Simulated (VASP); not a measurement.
# CsCdCl3: lattice, stiffness and zone-centre modes

What lattice, stiffness and vibrations does CsCdCl3 have at one level of theory? The starting structure is a measured crystal structure from the Crystallography Open Database. All runs use LDA.

Main program and level: VASP 6.6.1; Kohn-Sham DFT with plane waves and PAW; LDA.

The database entry behind the starting cell is an old determination (1928), so it need not match the best structure at ambient conditions.

### 1. Set-up

The structure is cubic, space group Pm-3m (No. 221). Conventional cell: a = 5.200 Å, b = 5.200 Å, c = 5.200 Å, α = 90.00°, β = 90.00°, γ = 90.00°. Cs has 12 Cl at 3.68 Å nearest. Nearest to Cd lie 6 Cl at 2.60 Å. Nearest to Cl lie 2 Cd at 2.60 Å and 4 Cs at 3.68 Å. Farther neighbours and most contacts between anions are not listed.

As a file:

```
Cs Cd Cl
1.0
     5.20000    0.00000    0.00000
     0.00000    5.20000    0.00000
     0.00000    0.00000    5.20000
Cs Cd Cl
1 1 3
Direct
  0.00000 0.00000 0.00000
  0.50000 0.50000 0.50000
  0.50000 0.50000 0.00000
  0.50000 0.00000 0.50000
  0.00000 0.50000 0.50000
```

### 2. Relaxation

This run starts from the cell of an earlier relaxation, which isn't shown; the restart sets up the plane waves anew.

INCAR reads:

```
SYSTEM = CsCdCl3
PREC = Accurate
ENCUT = 500
EDIFF = 1E-07
NELM = 100
ISMEAR = 0
SIGMA = 0.03
LREAL = .FALSE.
ALGO = Normal
GGA = CA
NBANDS = 27
LORBIT = 11
LWAVE = .FALSE.
LCHARG = .FALSE.
KPAR = 8
IBRION = 2
NSW = 50
ISIF = 3
EDIFFG = -0.002
```

POSCAR reads:

```
CsCdCl3
1.0
    5.1241518420      0.0000000000      0.0000000000
    0.0000000000      5.1241518420      0.0000000000
    0.0000000000      0.0000000000      5.1241518420
Cs Cd Cl
1 1 3
Direct
    0.0000000000      0.0000000000      0.0000000000
    0.5000000000      0.5000000000      0.5000000000
    0.5000000000      0.5000000000      0.0000000000
    0.5000000000      0.0000000000      0.5000000000
    0.0000000000      0.5000000000      0.5000000000
```

KPOINTS reads:

```
Automatic mesh
0
Gamma
4 4 4
0 0 0
```

Potentials, in the order of the species: Cs_sv, Cd and Cl (LDA family, release 64).

Launch:

```
$ mpirun -np 8 vasp_std
```

Output:

```text
[banner, memory and clock lines left out]
running    8 mpi-ranks, on    1 nodes
 distrk:  each k-point on    1 cores,    8 groups
 distr:  one band on    1 cores,    1 groups

 POSCAR found type information on POSCAR CsCdCl
 POSCAR found :  3 types and       5 ions
|                                                                             |
|           W    W    AA    RRRRR   N    N  II  N    N   GGGG   !!!           |
|           W    W   A  A   R    R  NN   N  II  NN   N  G    G  !!!           |
|           W    W  A    A  R    R  N N  N  II  N N  N  G       !!!           |
|           W WW W  AAAAAA  RRRRR   N  N N  II  N  N N  G  GGG   !            |
|           WW  WW  A    A  R   R   N   NN  II  N   NN  G    G                |
|           W    W  A    A  R    R  N    N  II  N    N   GGGG   !!!           |
|                                                                             |
|     For optimal performance we recommend to set                             |
|       NCORE = 2 up to number-of-cores-per-socket                            |
|     NCORE specifies how many cores store one orbital (NPAR=cpu/NCORE).      |
|     This setting can greatly improve the performance of VASP for DFT.       |
|     The default, NCORE=1 might be grossly inefficient on modern             |
|     multi-core architectures or massively parallel machines. Do your        |
|     Unfortunately you need to use the default for GW and RPA                |
|     calculations (for HF NCORE is supported but not extensively tested      |
|     yet).                                                                   |
|                                                                             |

 LDA part: xc-table for (Slater(with rela. corr.)+CA(PZ))
 , standard interpolation
 POSCAR, INCAR and KPOINTS ok, starting setup
 FFT: planning ... GRIDC
 FFT: planning ... GRID_SOFT
 FFT: planning ... GRID
 WAVECAR not read
 entering main loop
       N       E                     dE             d eps       ncg     rms          rms(c)
DAV:   1     0.289555996954E+03    0.28956E+03   -0.19233E+04   540   0.135E+03
DAV:   2     0.291927949752E+01   -0.28664E+03   -0.28091E+03   680   0.288E+02
DAV:   3    -0.175771921419E+02   -0.20496E+02   -0.20450E+02   623   0.813E+01
DAV:   4    -0.178171926484E+02   -0.24000E+00   -0.23982E+00   692   0.975E+00
DAV:   5    -0.178205234430E+02   -0.33308E-02   -0.33304E-02   693   0.112E+00    0.952E+00
DAV:   6    -0.169629500032E+02    0.85757E+00   -0.17851E+00   673   0.150E+01    0.780E+00
DAV:   7    -0.168490138692E+02    0.11394E+00   -0.63572E-01   634   0.621E+00    0.380E+00
DAV:   8    -0.168418272329E+02    0.71866E-02   -0.18293E-01   658   0.385E+00    0.813E-01
DAV:   9    -0.168390590233E+02    0.27682E-02   -0.28544E-02   647   0.191E+00    0.296E-01
DAV:  10    -0.168387275276E+02    0.33150E-03   -0.32576E-03   657   0.500E-01    0.559E-02
DAV:  11    -0.168387433258E+02   -0.15798E-04   -0.13174E-04   644   0.732E-02    0.224E-02
DAV:  12    -0.168387412814E+02    0.20445E-05   -0.14438E-05   698   0.258E-02    0.537E-03
DAV:  13    -0.168387413020E+02   -0.20609E-07   -0.95188E-07   674   0.805E-03
   1 F= -.16838741E+02 E0= -.16838741E+02  d E =-.168387E+02
 curvature:   0.00 expect dE= 0.000E+00 dE for cont linesearch  0.000E+00
 trial: gam= 0.00000 g(F)=  0.000E+00 g(S)=  0.147E-05 ort = 0.000E+00 (trialstep = 0.100E+01)
 search vector abs. value=  0.147E-05
 reached required accuracy - stopping structural energy minimisation
```

Wall time 8.2 s (8 MPI ranks of Intel Xeon Platinum 8559C (Emerald Rapids), shared host); peak memory 1.8 GiB.

The logs omit lines about the potential files and the build; timing stands in the text.

Parts of OUTCAR (step 2):

```text
ion  position               nearest neighbor table
   1  0.000  0.000  0.000-
   2  0.500  0.500  0.500-   3 2.56   4 2.56   5 2.56   3 2.56   4 2.56   5 2.56
   3  0.500  0.500  0.000-   2 2.56   2 2.56
   4  0.500  0.000  0.500-   2 2.56   2 2.56
   5  0.000  0.500  0.500-   2 2.56   2 2.56

  LATTYP: Found a simple cubic cell.
 ALAT       =     5.1241518420

 Subroutine GETGRP returns: Found 48 space group operations
 (whereof 48 operations were pure point group operations)

The static configuration has the point symmetry O_h .

 Found     10 irreducible k-points:

   k-points           NKPTS =     10   k-points in BZ     NKDIM =     10   number of bands    NBANDS=     27

   dimension x,y,z NGX =    40 NGY =   40 NGZ =   40
   dimension x,y,z NGXF=    80 NGYF=   80 NGZF=   80

   ENCUT  =  500.0 eV  36.75 Ry    6.06 a.u.   9.34  9.34  9.34*2*pi/ulx,y,z

   NELECT =      42.0000    total number of electrons

 k-points in reciprocal lattice and weights: Automatic mesh
   0.00000000  0.00000000  0.00000000       0.016
   0.25000000  0.00000000  0.00000000       0.094
   0.50000000  0.00000000  0.00000000       0.047
   0.25000000  0.25000000  0.00000000       0.188
   0.50000000  0.25000000  0.00000000       0.188
   0.50000000  0.50000000  0.00000000       0.047
   0.25000000  0.25000000  0.25000000       0.125
   0.50000000  0.25000000  0.25000000       0.188
   0.50000000  0.50000000  0.25000000       0.094
   0.50000000  0.50000000  0.50000000       0.016

 average (electrostatic) potential at core
       1 -47.1699       2 -40.2538       3 -97.2969       4 -97.2969       5 -97.2969

 E-fermi :   0.4805

 k-point     1 :       0.0000    0.0000    0.0000
  band No.  band energies     occupation
    ...
     17      -0.7645      2.00000
     18      -0.7645      2.00000
     19      -0.3775      2.00000
     20      -0.3775      2.00000
     21      -0.3775      2.00000
     22       1.9331      0.00000
     23       5.8866      0.00000
     24       6.0469      0.00000
     25       6.0469      0.00000
     26       7.3690      0.00000
    ...

 k-point     2 :       0.2500    0.0000    0.0000
  band No.  band energies     occupation
    ...
     17      -0.8962      2.00000
     18      -0.8034      2.00000
     19      -0.8034      2.00000
     20      -0.4883      2.00000
     21      -0.4883      2.00000
     22       3.1583      0.00000
     23       6.5279      0.00000
     24       6.6745      0.00000
     25       6.8307      0.00000
     26       7.5992      0.00000
    ...

 k-point     3 :       0.5000    0.0000    0.0000
  band No.  band energies     occupation
    ...
     17      -1.0184      2.00000
     18      -0.7337      2.00000
     19      -0.7337      2.00000
     20      -0.6927      2.00000
     21      -0.6927      2.00000
     22       4.7928      0.00000
     23       7.2527      0.00000
     24       7.4740      0.00000
     25       7.9548      0.00000
     26       8.3326      0.00000
    ...

  Total       -0.0071246     -0.0071246     -0.0071246     -0.0000000     -0.0000000      0.0000000
  in kB       -0.0848408     -0.0848408     -0.0848408     -0.0000000     -0.0000000      0.0000000
  external PRESSURE =      -0.0848408 kB  Pullay stress =       0.0000000 kB

  energy-cutoff  :      500.00
  volume of cell :      134.54
      direct lattice vectors                 reciprocal lattice vectors
     5.124151842  0.000000000  0.000000000     0.195154248  0.000000000  0.000000000
     0.000000000  5.124151842  0.000000000     0.000000000  0.195154248  0.000000000
     0.000000000  0.000000000  5.124151842     0.000000000  0.000000000  0.195154248

 POSITION                                       TOTAL-FORCE (eV/Angst)
 -----------------------------------------------------------------------------------
      0.00000      0.00000      0.00000         0.000000      0.000000      0.000000
      2.56208      2.56208      2.56208         0.000000      0.000000      0.000000
      2.56208      2.56208      0.00000         0.000000      0.000000      0.000000
      2.56208      0.00000      2.56208         0.000000      0.000000      0.000000
      0.00000      2.56208      2.56208         0.000000      0.000000      0.000000
 -----------------------------------------------------------------------------------
    total drift:                                0.000000      0.000000     -0.000000

  FREE ENERGIE OF THE ION-ELECTRON SYSTEM (eV)
  ---------------------------------------------------
  free  energy   TOTEN  =       -16.8387413020 eV

  energy  without entropy=      -16.8387413020  energy(sigma->0) =      -16.83874130

 reached required accuracy - stopping structural energy minimisation

 total charge
# of ion       s       p       d       tot
------------------------------------------
    1        1.828   4.686   0.029   6.543
    2        0.353   0.279   9.615  10.247
    3        1.592   3.521   0.000   5.112
    4        1.592   3.521   0.000   5.112
    5        1.592   3.521   0.000   5.112
--------------------------------------------------
tot          6.956  15.526   9.644  32.127

[... 3 further parts left out ...]
```

CONTCAR:

```
CsCdCl3
   1.00000000000000
     5.1241518419999998    0.0000000000000000    0.0000000000000000
     0.0000000000000000    5.1241518419999998    0.0000000000000000
     0.0000000000000000    0.0000000000000000    5.1241518419999998
  Cs              Cd              Cl
     1     1     3
Direct
     0.0000000000000000    0.0000000000000000    0.0000000000000000
     0.5000000000000000    0.5000000000000000    0.5000000000000000
     0.5000000000000000    0.5000000000000000    0.0000000000000000
     0.5000000000000000    0.0000000000000000    0.5000000000000000
     0.0000000000000000    0.5000000000000000    0.5000000000000000
```

The run keeps the 48 symmetry operations of its start, so it cannot find a distortion of lower symmetry.

The relaxed cell holds 26.909 Å³ an atom, with a = 5.124 Å (-1.5 % against the database cell). Pressures at 0.985 and 1.015 times this volume, from two more relaxations that aren't shown, give a bulk modulus of 42.9 GPa.

### 3. Elastic constants

INCAR reads:

```
SYSTEM = CsCdCl3
PREC = Accurate
ENCUT = 700
EDIFF = 1E-08
NELM = 100
ISMEAR = 0
SIGMA = 0.03
LREAL = .FALSE.
ALGO = Normal
GGA = CA
NBANDS = 27
LORBIT = 11
LWAVE = .FALSE.
LCHARG = .FALSE.
KPAR = 8
IBRION = 6
NFREE = 2
POTIM = 0.015
ISIF = 3
NSW = 1
```

POSCAR is that of step 2.

KPOINTS reads:

```
Automatic mesh
0
Gamma
6 6 6
0 0 0
```

Launch:

```
$ mpirun -np 8 vasp_std
```

Output:

```text
[banner, memory and clock lines left out]
running    8 mpi-ranks, on    1 nodes
[...]
[... a notice as in an earlier step ...]

 LDA part: xc-table for (Slater(with rela. corr.)+CA(PZ))
 , standard interpolation
 POSCAR, INCAR and KPOINTS ok, starting setup
[...]
entering main loop
       N       E                     dE             d eps       ncg     rms          rms(c)
DAV:   1     0.345552347590E+03    0.34555E+03   -0.23338E+04  1080   0.178E+03
DAV:   2     0.944225397599E+01   -0.33611E+03   -0.32759E+03  1330   0.321E+02
DAV:   3    -0.174660382336E+02   -0.26908E+02   -0.26829E+02  1281   0.948E+01
DAV:   4    -0.178166318756E+02   -0.35059E+00   -0.35027E+00  1324   0.119E+01
[...]
DAV:  13    -0.168396657810E+02    0.57892E-07   -0.11046E-06  1394   0.642E-03    0.254E-03
DAV:  14    -0.168396657784E+02    0.26685E-08   -0.23166E-07  1341   0.295E-03    0.112E-03
DAV:  15    -0.168396657752E+02    0.31723E-08   -0.16635E-08   961   0.807E-04
   1 F= -.16839666E+02 E0= -.16839666E+02  d E =-.978719E-18
[...]
2 F= -.16833051E+02 E0= -.16833051E+02  d E =-.446188E-13
   3 F= -.16831478E+02 E0= -.16831478E+02  d E =-.818061E-14
   4 F= -.16833051E+02 E0= -.16833051E+02  d E =-.220363E-11
   5 F= -.16831478E+02 E0= -.16831478E+02  d E =-.464800E-13
   6 F= -.16833051E+02 E0= -.16833051E+02  d E =-.648222E-12
   7 F= -.16831478E+02 E0= -.16831478E+02  d E =-.106063E-13
   8 F= -.16838300E+02 E0= -.16838300E+02  d E =-.801086E-14
   9 F= -.16838300E+02 E0= -.16838300E+02  d E =-.353772E-13
  10 F= -.16838300E+02 E0= -.16838300E+02  d E =-.812332E-13
  11 F= -.16838300E+02 E0= -.16838300E+02  d E =-.882123E-14
  12 F= -.16838300E+02 E0= -.16838300E+02  d E =-.100262E-12
  13 F= -.16838300E+02 E0= -.16838300E+02  d E =-.762450E-13
  14 F= -.16839548E+02 E0= -.16839548E+02  d E =-.361203E-13
  15 F= -.16839548E+02 E0= -.16839548E+02  d E =-.207563E-13
  16 F= -.16839174E+02 E0= -.16839174E+02  d E =-.349619E-13
  17 F= -.16839174E+02 E0= -.16839174E+02  d E =-.368015E-13
  18 F= -.16839572E+02 E0= -.16839572E+02  d E =-.406608E-13
  19 F= -.16839572E+02 E0= -.16839572E+02  d E =-.342588E-13
  20 F= -.16838832E+02 E0= -.16838832E+02  d E =-.373937E-13
  21 F= -.16838832E+02 E0= -.16838832E+02  d E =-.378949E-13
 Finite differences progress:
  Degree of freedom:  10/ 10
  Displacement:        2/  2
  Total:              20/ 20
```

Wall time 9 min (8 MPI ranks); peak memory 6.6 GiB.

OUTCAR, selected parts (step 3):

```text
  Total        0.0254814      0.0254814      0.0342043      0.0000000     -0.0000000      0.0000000
  in kB        0.3034361      0.3034361      0.4073101      0.0000000     -0.0000000      0.0000000
  external PRESSURE =       0.3380608 kB  Pullay stress =       0.0000000 kB

 POSITION                                       TOTAL-FORCE (eV/Angst)
 -----------------------------------------------------------------------------------
      0.00000      0.00000      0.00000         0.000000      0.000000     -0.001168
      2.56208      2.56208      2.56208        -0.000000      0.000000     -0.077150
      2.56208      2.56208     -0.01500         0.000000      0.000000      0.111131
      2.56208      0.00000      2.56208         0.000000      0.000000     -0.016407
      0.00000      2.56208      2.56208        -0.000000      0.000000     -0.016407
 -----------------------------------------------------------------------------------
    total drift:                               -0.000006     -0.000000     -0.000228

  FREE ENERGIE OF THE ION-ELECTRON SYSTEM (eV)
  ---------------------------------------------------
  free  energy   TOTEN  =       -16.8388317457 eV

  energy  without entropy=      -16.8388317457  energy(sigma->0) =      -16.83883175

[... 3 further parts left out ...]
[key lines of the parts left out:]
E-fermi :   0.4686
```

The last energy, forces and stress in OUTCAR belong to the last displaced cell, not to that of POSCAR.

The elastic tensor has C11 = 78.3, C12 = 25.2, C44 = 14.5 GPa; its Hill averages are a bulk modulus of 42.9 and a shear modulus of 18.5 GPa.

### 4. Modes of the relaxed cell

INCAR reads:

```
SYSTEM = CsCdCl3
PREC = Accurate
ENCUT = 500
EDIFF = 1E-08
NELM = 100
ISMEAR = 0
SIGMA = 0.03
LREAL = .FALSE.
ALGO = Normal
GGA = CA
NBANDS = 27
LORBIT = 11
LWAVE = .FALSE.
LCHARG = .FALSE.
KPAR = 8
IBRION = 8
LEPSILON = .TRUE.
LPEAD = .TRUE.
ISIF = 2
```

POSCAR is that of step 3.

KPOINTS reads:

```
Automatic mesh
0
Gamma
8 8 8
0 0 0
```

Launch:

```
$ mpirun -np 8 vasp_std
```

Output:

```text
[... set-up lines as in an earlier step ...]
 entering main loop
       N       E                     dE             d eps       ncg     rms          rms(c)
DAV:   1     0.293337867977E+03    0.29334E+03   -0.19434E+04  1890   0.136E+03
DAV:   2     0.387960671039E+01   -0.28946E+03   -0.28131E+03  2316   0.288E+02
DAV:   3    -0.175568877050E+02   -0.21436E+02   -0.21378E+02  2205   0.824E+01
DAV:   4    -0.178171672220E+02   -0.26028E+00   -0.26007E+00  2447   0.100E+01
[...]
DAV:  13    -0.168390831957E+02   -0.26167E-07   -0.11554E-06  2435   0.686E-03    0.237E-03
DAV:  14    -0.168390831963E+02   -0.68167E-09   -0.22274E-07  2283   0.332E-03    0.122E-03
DAV:  15    -0.168390831922E+02    0.41323E-08   -0.17420E-08  1715   0.775E-04
   1 F= -.16839083E+02 E0= -.16839083E+02  d E =-.101291E-13
 Linear response reoptimize wavefunctions to high precision
DAV:   1    -0.168390831901E+02    0.21241E-08   -0.12593E-08  2264   0.112E-03
DAV:   2    -0.168390831901E+02   -0.16826E-10   -0.66127E-10  1221   0.176E-04
 Linear response to external field (no local field effect), progress :
[...]
RMM:  12    -0.199368554423E+00    0.75777E-08   -0.66249E-09 11498   0.154E-04    0.339E-07
 first order change of Fermi-energy   0.18556E-01
 force on displaced ion       3 direction 1 :  -0.871   0.000   0.000
 Born effective charge ion    3 direction 1 :  -0.917   0.000   0.000
 Linear response progress:
  Degree of freedom:   4/  4
       N       E                     dE             d eps       ncg     rms          rms(c)
RMM:   1    -0.198952256228E+00   -0.19895E+00    0.45343E-02  8000   0.193E+00
RMM:   2    -0.198179184819E+00    0.77307E-03   -0.39466E-03  6437   0.291E-01    0.154E-01
RMM:   3    -0.198693420926E+00   -0.51424E-03   -0.50871E-04  6435   0.865E-02    0.745E-02
RMM:   4    -0.199076860300E+00   -0.38344E-03   -0.17984E-04  6713   0.455E-02    0.174E-02
[...]
RMM:  12    -0.199038158615E+00   -0.33842E-07   -0.26127E-08  7626   0.172E-04    0.246E-06
RMM:  13    -0.199038143861E+00    0.14754E-07   -0.44404E-08  7456   0.170E-04    0.460E-07
RMM:  14    -0.199038150908E+00   -0.70475E-08   -0.65751E-08  7039   0.169E-04    0.252E-07
 first order change of Fermi-energy  -0.53052E-01
 force on displaced ion       3 direction 3 :   0.000  -0.000  -7.453
 Born effective charge ion    3 direction 3 :   0.000   0.000  -2.199
 Born effective charges drift removed
 Linear response finished
```

The job ended after 6.7 min (8 MPI ranks; peak memory 9.2 GiB).

OUTCAR, selected parts (step 4):

```text
  Total       -0.0133829     -0.0133829     -0.0133829      0.0000000      0.0000000     -0.0000000
  in kB       -0.1593657     -0.1593657     -0.1593657      0.0000000      0.0000000     -0.0000000
  external PRESSURE =      -0.1593657 kB  Pullay stress =       0.0000000 kB

 MACROSCOPIC STATIC DIELECTRIC TENSOR (including local field effects in DFT)
 ------------------------------------------------------
           3.683717    -0.000000     0.000000
          -0.000000     3.683717     0.000000
           0.000000     0.000000     3.683717
 ------------------------------------------------------

 MACROSCOPIC STATIC DIELECTRIC TENSOR IONIC CONTRIBUTION
 ------------------------------------------------------
           7.631214    -0.000000     0.000000
          -0.000000     7.631214    -0.000000
           0.000000    -0.000000     7.631214
 ------------------------------------------------------

[... 2 parts as in an earlier step ...]

[... 1 further part left out ...]
```

The zone-centre modes at 26.909 Å³ an atom are T1u (3) 261.7, T1u (2) 79.1, T2u 77.1, T1u (1) 49.1 cm⁻¹.

(Part 1 of 2 ends here.)

[Lines on the potential files, build, host, timing and source positions are cut from VASP's logs without a mark.]

[Logs are printed without paths, hosts, clocks, repeated set-up lines and the standing remarks that a program may print on its own settings, such as how far it seeks lower states.]

[Hosts, paths, dates, database ids (printed as entryN), source tags and the programs' standing remarks are cut or masked in the printed files.]
